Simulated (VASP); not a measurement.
# KAlO3 (Pm-3m) in VASP: a series of runs

One crystal, KAlO3, is run at these levels: PBEsol; tasks: single point.

Everything below comes from runs of VASP 6.6.1. Logs are shortened: lines on timing, memory, paths and dates and some standing lists are left out, and cuts for length are marked.

**1. The undisturbed crystal**

Symmetry: Pm-3m, No. 221, cubic system. Conventional cell: a = 3.867 Å, b = 3.867 Å, c = 3.867 Å, α = 90.00°, β = 90.00°, γ = 90.00°. K (site symmetry m-3m) has 12 O at 2.73 Å as nearest neighbours. Al (site symmetry m-3m) is surrounded by 6 O at 1.93 Å. O (site symmetry 4/mmm) has 2 Al at 1.93 Å as nearest neighbours.

The cell comes from a database or a generator and needn't be the stable form of this composition.

**2. Single point, PBEsol (volume scaled by 1.02)**

Input file INCAR:

```
SYSTEM = KAlO3
ALGO = Normal ; EDIFF = 1E-6
ENCUT = 520 ; GGA = PS
ISIF = 2 ; ISMEAR = -1
LASPH = .True. ; LCHARG = .True.
LELF = .True. ; LREAL = .False.
LVHAR = .True. ; LWAVE = .False.
NBANDS = 23 ; NELM = 100
PREC = Accurate ; SIGMA = 0.05
```

Input file KPOINTS:

```
k-points
0
Gamma
  7 7 7
  0 0 0
```

Input file POSCAR:

```
KAlO3
1.0
    3.8926241106      0.0000000000      0.0000000000
    0.0000000000      3.8926241106      0.0000000000
    0.0000000000      0.0000000000      3.8926241106
K Al O
1 1 3
Direct
    0.0000000000      0.0000000000      0.0000000000
    0.5000000000      0.5000000000      0.5000000000
    0.0000000000      0.5000000000      0.5000000000
    0.5000000000      0.0000000000      0.5000000000
    0.5000000000      0.5000000000      0.0000000000
```

Potentials or basis: VASP PAW PBE potentials, release 64 (K_sv, Al, O).

On the command line:

```console
cat potpaw_PBE.64/K_sv/POTCAR potpaw_PBE.64/Al/POTCAR potpaw_PBE.64/O/POTCAR > POTCAR
mpirun -np 1 vasp_std > vasp.out
```

OUTCAR:

```text
SYSTEM = KAlO3
   EDIFF = 1E-6
   ENCUT = 520
   GGA = PS
   ISIF = 2
   ISMEAR = -1
   LASPH = .True.
   LREAL = .False.
   NELM = 100
   PREC = Accurate

 ion  position               nearest neighbor table
   1  0.000  0.000  0.000-   3 2.75   4 2.75   5 2.75   3 2.75   4 2.75   3 2.75   5 2.75   3 2.75
                             4 2.75   5 2.75   4 2.75   5 2.75   2 3.37   2 3.37   2 3.37   2 3.37
   2  0.500  0.500  0.500-   3 1.95   4 1.95   5 1.95   5 1.95   4 1.95   3 1.95   1 3.37   1 3.37
                             1 3.37   1 3.37   1 3.37   1 3.37   1 3.37   1 3.37
   3  0.000  0.500  0.500-   2 1.95   2 1.95   1 2.75   1 2.75   1 2.75   1 2.75
   4  0.500  0.000  0.500-   2 1.95   2 1.95   1 2.75   1 2.75   1 2.75   1 2.75
   5  0.500  0.500  0.000-   2 1.95   2 1.95   1 2.75   1 2.75   1 2.75   1 2.75

  LATTYP: Found a simple cubic cell.
 ALAT       =     3.8926241106

  Lattice vectors:

 A1 = (   3.8926241106,   0.0000000000,   0.0000000000)
 A2 = (   0.0000000000,   3.8926241106,   0.0000000000)
 A3 = (   0.0000000000,   0.0000000000,   3.8926241106)

Analysis of symmetry for initial positions (statically):
=====================================================================
 Subroutine PRICEL returns:
 Original cell was already a primitive cell.

 Routine SETGRP: Setting up the symmetry group for a
 simple cubic supercell.

 Subroutine GETGRP returns: Found 48 space group operations
 (whereof 48 operations were pure point group operations)
 out of a pool of 48 trial point group operations.

The static configuration has the point symmetry O_h .

Analysis of symmetry for dynamics (positions and initial velocities):
=====================================================================
 Subroutine PRICEL returns:
 Original cell was already a primitive cell.

 Routine SETGRP: Setting up the symmetry group for a
 simple cubic supercell.

 Subroutine GETGRP returns: Found 48 space group operations
 (whereof 48 operations were pure point group operations)
 out of a pool of 48 trial point group operations.

The dynamic configuration has the point symmetry O_h .

 Subroutine INISYM returns: Found 48 space group operations
 (whereof 48 operations are pure point group operations),
 and found     1 'primitive' translations

----------------------------------------------------------------------------------------

                                     Primitive cell

  volume of cell :      58.9831

  direct lattice vectors                    reciprocal lattice vectors
     3.892624111  0.000000000  0.000000000     0.256896112  0.000000000  0.000000000
     0.000000000  3.892624111  0.000000000     0.000000000  0.256896112  0.000000000
     0.000000000  0.000000000  3.892624111     0.000000000  0.000000000  0.256896112

  length of vectors
     3.892624111  3.892624111  3.892624111     0.256896112  0.256896112  0.256896112

  position of ions in fractional coordinates (direct lattice)
     0.000000000  0.000000000  0.000000000
     0.500000000  0.500000000  0.500000000
     0.000000000  0.500000000  0.500000000
     0.500000000  0.000000000  0.500000000
     0.500000000  0.500000000  0.000000000

  ion indices of the primitive-cell ions
   primitive index   ion index
                 1           1
                 2           2
                 3           3
                 4           4
                 5           5

----------------------------------------------------------------------------------------

 KPOINTS: k-points

Automatic generation of k-mesh.
 Grid dimensions read from file:
 generate k-points for:    7    7    7

 Generating k-lattice:

  Cartesian coordinates                     Fractional coordinates (reciprocal lattice)
     0.036699445  0.000000000  0.000000000     0.142857143  0.000000000  0.000000000
     0.000000000  0.036699445  0.000000000     0.000000000  0.142857143  0.000000000
     0.000000000  0.000000000  0.036699445     0.000000000  0.000000000  0.142857143

  Length of vectors
     0.036699445  0.036699445  0.036699445

  Shift w.r.t. Gamma in fractional coordinates (k-lattice)
     0.000000000  0.000000000  0.000000000

 Subroutine IBZKPT returns following result:
 ===========================================

 Found     20 irreducible k-points:

 Following reciprocal coordinates:
            Coordinates               Weight
  0.000000  0.000000  0.000000      1.000000
  0.142857  0.000000  0.000000      6.000000
  0.285714  0.000000  0.000000      6.000000
  0.428571  0.000000  0.000000      6.000000
  0.142857  0.142857  0.000000     12.000000
  0.285714  0.142857  0.000000     24.000000
[... 12 lines left out ...]
  0.428571  0.428571  0.285714     24.000000
  0.428571  0.428571  0.428571      8.000000
   k-points           NKPTS =     20   k-points in BZ     NKDIM =     20   number of bands    NBANDS=     23
   number of dos      NEDOS =    301   number of ions     NIONS =      5
   total plane-waves  NPLWV =  27000
   dimension x,y,z NGX =    30 NGY =   30 NGZ =   30
   dimension x,y,z NGXF=    60 NGYF=   60 NGZF=   60
   ions per type =               1   1   3
   NGX,Y,Z   is equivalent  to a cutoff of  12.81, 12.81, 12.81 a.u.
   NGXF,Y,Z  is equivalent  to a cutoff of  25.62, 25.62, 25.62 a.u.
 SYSTEM =  KAlO3
   PREC   = accura    normal or accurate (medium, high low for compatibility)
   ISTART =      0    job   : 0-new  1-cont  2-samecut
   ICHARG =      2    charge: 1-file 2-atom 10-const
   ISPIN  =      1    spin polarized calculation?
   LNONCOLLINEAR =      F non collinear calculations
   LSORBIT =      F    spin-orbit coupling
   LASPH  =      T    aspherical Exc in radial PAW
   ENCUT  =  520.0 eV  38.22 Ry    6.18 a.u.   7.24  7.24  7.24*2*pi/ulx,y,z
   NELM   =    100;   NELMIN=  2; NELMDL= -5     # of ELM steps
   EDIFF  = 0.1E-05   stopping-criterion for ELM
   LREAL  =      F    real-space projection
   EDIFFG = 0.1E-04   stopping-criterion for IOM
   NSW    =      0    number of steps for IOM
   IBRION =     -1    ionic relax: 0-MD 1-quasi-New 2-CG
   NFREE  =      0    steps in history (QN), initial steepest desc. (CG)
   ISIF   =      2    stress and relaxation
   ISYM   =      2    0-nonsym 1-usesym 2-fastsym
   POTIM  = 0.5000    time-step for ionic-motion
   TEBEG  =    0.0;   TEEND  =   0.0 temperature during run
   PSTRESS=    0.0 pullay stress
   NELECT =      30.0000    total number of electrons
   NUPDOWN=      -1.0000    fix difference up-down
   EMIN   =  10.00;   EMAX   =-10.00  energy-range for DOS
   EFERMI =   0.00;   METHOD = LEGACY
   ISMEAR =    -1;   SIGMA  =   0.05  broadening in eV -4-tet -1-fermi 0-gaus
   EFERMI_NEDOS =   21; number of points for ismear=-14 and -15
   IALGO  =     38    algorithm
   IMIX   =      4    mixing-type and parameters
     AMIX     =   0.40;   BMIX     =  1.00
     AMIX_MAG =   1.60;   BMIX_MAG =  1.00
  volume/ion in A,a.u.               =      11.80        79.61
  Fermi-wavevector in a.u.,A,eV,Ry     =   1.306791  2.469477 23.234704  1.707703
  Thomas-Fermi vector in A             =   2.437569
   LORBIT       =      0    0 simple, 1 ext, 2 COOP (PROOUT), +10 PAW based schemes
   GGA     = PS    functional components
   LHFCALC =     F    Hartree Fock is set to
   AEXX    =    0.0000 exact exchange contribution
   IVDW    =     0    specifies the selected vdW correction
   LEPSILON=     F    determine dielectric tensor
   LRPA    =     F    only Hartree local field effects (RPA)
 non-spin polarized calculation
  energy-cutoff  :      520.00
  volume of cell :       58.98
 maximum number of plane-waves:      1600
 NGX is ok and might be reduce to    30
   NGX = 15   NGY = 15   NGZ = 15

 number of electron      30.0000013 magnetization

 Free energy of the ion-electron system (eV)
  ---------------------------------------------------
  ext. energy  EPLUGINS =         0.00000000
  ---------------------------------------------------
  free energy    TOTEN  =       -29.10816408 eV

  energy without entropy =      -29.06710605  energy(sigma->0) =      -29.08763507

 E-fermi :   1.3750     XC(G=0): -10.7442

 val. band max:        1.3634368167   @ k =   0.1429   0.1429   0.1429
 cond. band min:       1.3988940874   @ k =   0.1429   0.1429   0.0000
 fundamental gap:      0.0354572707
 Fermi energy:         1.3749558915

 k-point     1 :       0.0000    0.0000    0.0000
  band No.  band energies     occupation
      1     -24.8077      2.00000
      2     -15.9427      2.00000
      3     -14.1278      2.00000
      4     -14.1278      2.00000
      5      -8.4687      2.00000
      6      -8.4687      2.00000
[... 15 lines left out ...]
     22      11.9325      0.00000
     23      11.9325      0.00000

 k-point     2 :       0.1429    0.0000    0.0000
  band No.  band energies     occupation
      1     -24.8008      2.00000
      2     -15.8944      2.00000
      3     -14.2275      2.00000
      4     -14.1225      2.00000
      5      -8.4497      2.00000
      6      -8.4497      2.00000
[... 15 lines left out ...]
     22      12.2269      0.00000
     23      12.2269      0.00000

 k-point     3 :       0.2857    0.0000    0.0000
  band No.  band energies     occupation
      1     -24.7851      2.00000
      2     -15.7666      2.00000
      3     -14.4655      2.00000
      4     -14.1096      2.00000
      5      -8.4061      2.00000
      6      -8.4061      2.00000
[... 15 lines left out ...]
     22      12.9455      0.00000
     23      12.9455      0.00000

 k-point     4 :       0.4286    0.0000    0.0000
  band No.  band energies     occupation
      1     -24.7724      2.00000
      2     -15.6278      2.00000
      3     -14.6878      2.00000
      4     -14.0992      2.00000
      5      -8.3704      2.00000
      6      -8.3704      2.00000
[... 15 lines left out ...]
     22      13.6283      0.00000
     23      13.7675      0.00000

 k-point     5 :       0.1429    0.1429    0.0000
  band No.  band energies     occupation
      1     -24.7941      2.00000
      2     -15.8432      2.00000
      3     -14.2688      2.00000
      4     -14.1696      2.00000
      5      -8.4475      2.00000
      6      -8.4315      2.00000
[... 15 lines left out ...]
     22      12.4318      0.00000
     23      12.5217      0.00000

 k-point     6 :       0.2857    0.1429    0.0000
  band No.  band energies     occupation
      1     -24.7791      2.00000
      2     -15.7061      2.00000
      3     -14.4793      2.00000
      4     -14.1748      2.00000
      5      -8.4178      2.00000
      6      -8.3900      2.00000
[... 15 lines left out ...]
     22      13.0792      0.00000
     23      13.1634      0.00000

 k-point     7 :       0.4286    0.1429    0.0000
  band No.  band energies     occupation
      1     -24.7670      2.00000
      2     -15.5539      2.00000
      3     -14.7006      2.00000
      4     -14.1653      2.00000
      5      -8.3840      2.00000
      6      -8.3561      2.00000
[... 249 lines left out ...]
     22      14.4246      0.00000
     23      14.5985      0.00000

 k-point    17 :       0.2857    0.2857    0.2857
  band No.  band energies     occupation
      1     -24.7490      2.00000
      2     -15.3263      2.00000
      3     -14.5072      2.00000
      4     -14.5072      2.00000
      5      -8.5282      2.00000
      6      -8.5282      2.00000
[... 15 lines left out ...]
     22      13.2624      0.00000
     23      14.3850      0.00000

 k-point    18 :       0.4286    0.2857    0.2857
  band No.  band energies     occupation
      1     -24.7397      2.00000
      2     -15.1285      2.00000
      3     -14.7012      2.00000
      4     -14.4777      2.00000
      5      -8.5870      2.00000
      6      -8.5271      2.00000
[... 15 lines left out ...]
     22      13.9092      0.00000
     23      14.6258      0.00000

 k-point    19 :       0.4286    0.4286    0.2857
  band No.  band energies     occupation
      1     -24.7312      2.00000
      2     -14.9201      2.00000
      3     -14.7056      2.00000
      4     -14.6128      2.00000
      5      -8.6221      2.00000
      6      -8.6053      2.00000
[... 15 lines left out ...]
     22      14.4656      0.00000
     23      14.5245      0.00000

 k-point    20 :       0.4286    0.4286    0.4286
  band No.  band energies     occupation
      1     -24.7235      2.00000
      2     -14.7859      2.00000
      3     -14.6678      2.00000
      4     -14.6678      2.00000
      5      -8.7060      2.00000
      6      -8.7060      2.00000
[... 15 lines left out ...]
     22      14.4829      0.00000
     23      14.7879      0.00000

------------------------ aborting loop because EDIFF is reached ----------------------------------------

  FORCE on cell =-STRESS in cart. coord.  units (eV):
  Direction    XX          YY          ZZ          XY          YZ          ZX
  --------------------------------------------------------------------------------------
  -------------------------------------------------------------------------------------
  Total       -2.8220811     -2.8220811     -2.8220811      0.0000000     -0.0000000      0.0000000
  in kB      -76.6571485    -76.6571485    -76.6571485      0.0000000     -0.0000000      0.0000000
  external PRESSURE =     -76.6571485 kB  Pullay stress =       0.0000000 kB

 VOLUME and BASIS-vectors are now :
 -----------------------------------------------------------------------------
  energy-cutoff  :      520.00
  volume of cell :       58.98
      direct lattice vectors                 reciprocal lattice vectors
     3.892624111  0.000000000  0.000000000     0.256896112  0.000000000  0.000000000
     0.000000000  3.892624111  0.000000000     0.000000000  0.256896112  0.000000000
     0.000000000  0.000000000  3.892624111     0.000000000  0.000000000  0.256896112

 POSITION                                       TOTAL-FORCE (eV/Angst)
 -----------------------------------------------------------------------------------
      0.00000      0.00000      0.00000         0.000000      0.000000      0.000000
      1.94631      1.94631      1.94631         0.000000      0.000000      0.000000
      0.00000      1.94631      1.94631         0.000000      0.000000      0.000000
      1.94631      0.00000      1.94631         0.000000      0.000000      0.000000
      1.94631      1.94631      0.00000         0.000000      0.000000      0.000000
 -----------------------------------------------------------------------------------
    total drift:                                0.000000      0.000000     -0.000000

  FREE ENERGIE OF THE ION-ELECTRON SYSTEM (eV)
  ---------------------------------------------------
  free  energy   TOTEN  =       -29.1081640819 eV

  energy  without entropy=      -29.0671060517  energy(sigma->0) =      -29.08763507
```

Wall time 49 s (1 thread of AMD EPYC 7R13, shared host); peak memory 0.15 GiB.

What came out:

```
Free energy            : -29.1082 eV
Pressure               : -7.7 GPa
Band gap on the k mesh : none (metal or under the smearing width)
```

Levels at points of the mesh, in eV from the Fermi level:
```csv
k point,band 11,band 12,band 13,band 14,band 15,band 16,band 17,band 18,band 19,band 20
"(0.00, 0.00, 0.00)",-0.45,-0.45,-0.45,0.05,0.05,0.05,6.34,8.88,8.88,9.65
```

Caveat: the PAW data sets were made with another functional, which shifts forces and pressure a little.

(Continued in part 2 of 2.)
